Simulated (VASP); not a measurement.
NbAu2, 3 atoms in the cell. It takes space group P6/mmm (No. 191, hexagonal). Conventional cell: a = 4.610 Å, b = 4.610 Å, c = 2.720 Å, α = 90.00°, β = 90.00°, γ = 120.00°. Around Au (site symmetry -6m2) lie 5 Au at 2.66 to 2.72 Å and 6 Nb at 2.99 Å. Around Nb (site symmetry 6/mmm) lie 2 Nb at 2.72 Å and 12 Au at 2.99 Å. 

| Property | Result |
| --- | --- |
| Program | VASP 6.6.1 |
| Task | relaxation of cell and atoms |
| Functional | r2SCAN |
| Dispersion | rVV10 |
| Potentials or basis | VASP PAW PBE potentials, release 64 (Au, Nb_sv) |
| Cutoff | 600 eV |
| k mesh | 7 × 7 × 10 |
| Occupations | methfessel-paxton, width 0.1 eV |
| Spin | no spin polarisation |
| Further INCAR settings | ALGO = Normal; EDIFF = 1e-06; IBRION = 2; EDIFFG = -0.005; NSW = 60; ISIF = 3 |

Potentials or basis: VASP PAW PBE potentials, release 64 (Au, Nb_sv).

Command:

```sh
$ cat potpaw_PBE.64/Au/POTCAR potpaw_PBE.64/Nb_sv/POTCAR > POTCAR
$ mpirun -np 1 vasp_std > vasp.out
```

Hardware: 1 thread of Intel(R) Xeon(R) 6975P-C (Granite Rapids), on a shared host.

Estimate the wall time of this run.

Wall time 9.9 min on 1 thread of Intel(R) Xeon(R) 6975P-C (Granite Rapids) (shared host), peak memory 0.38 GiB. Counts: scf iterations 59, k points 48, ion steps 6.
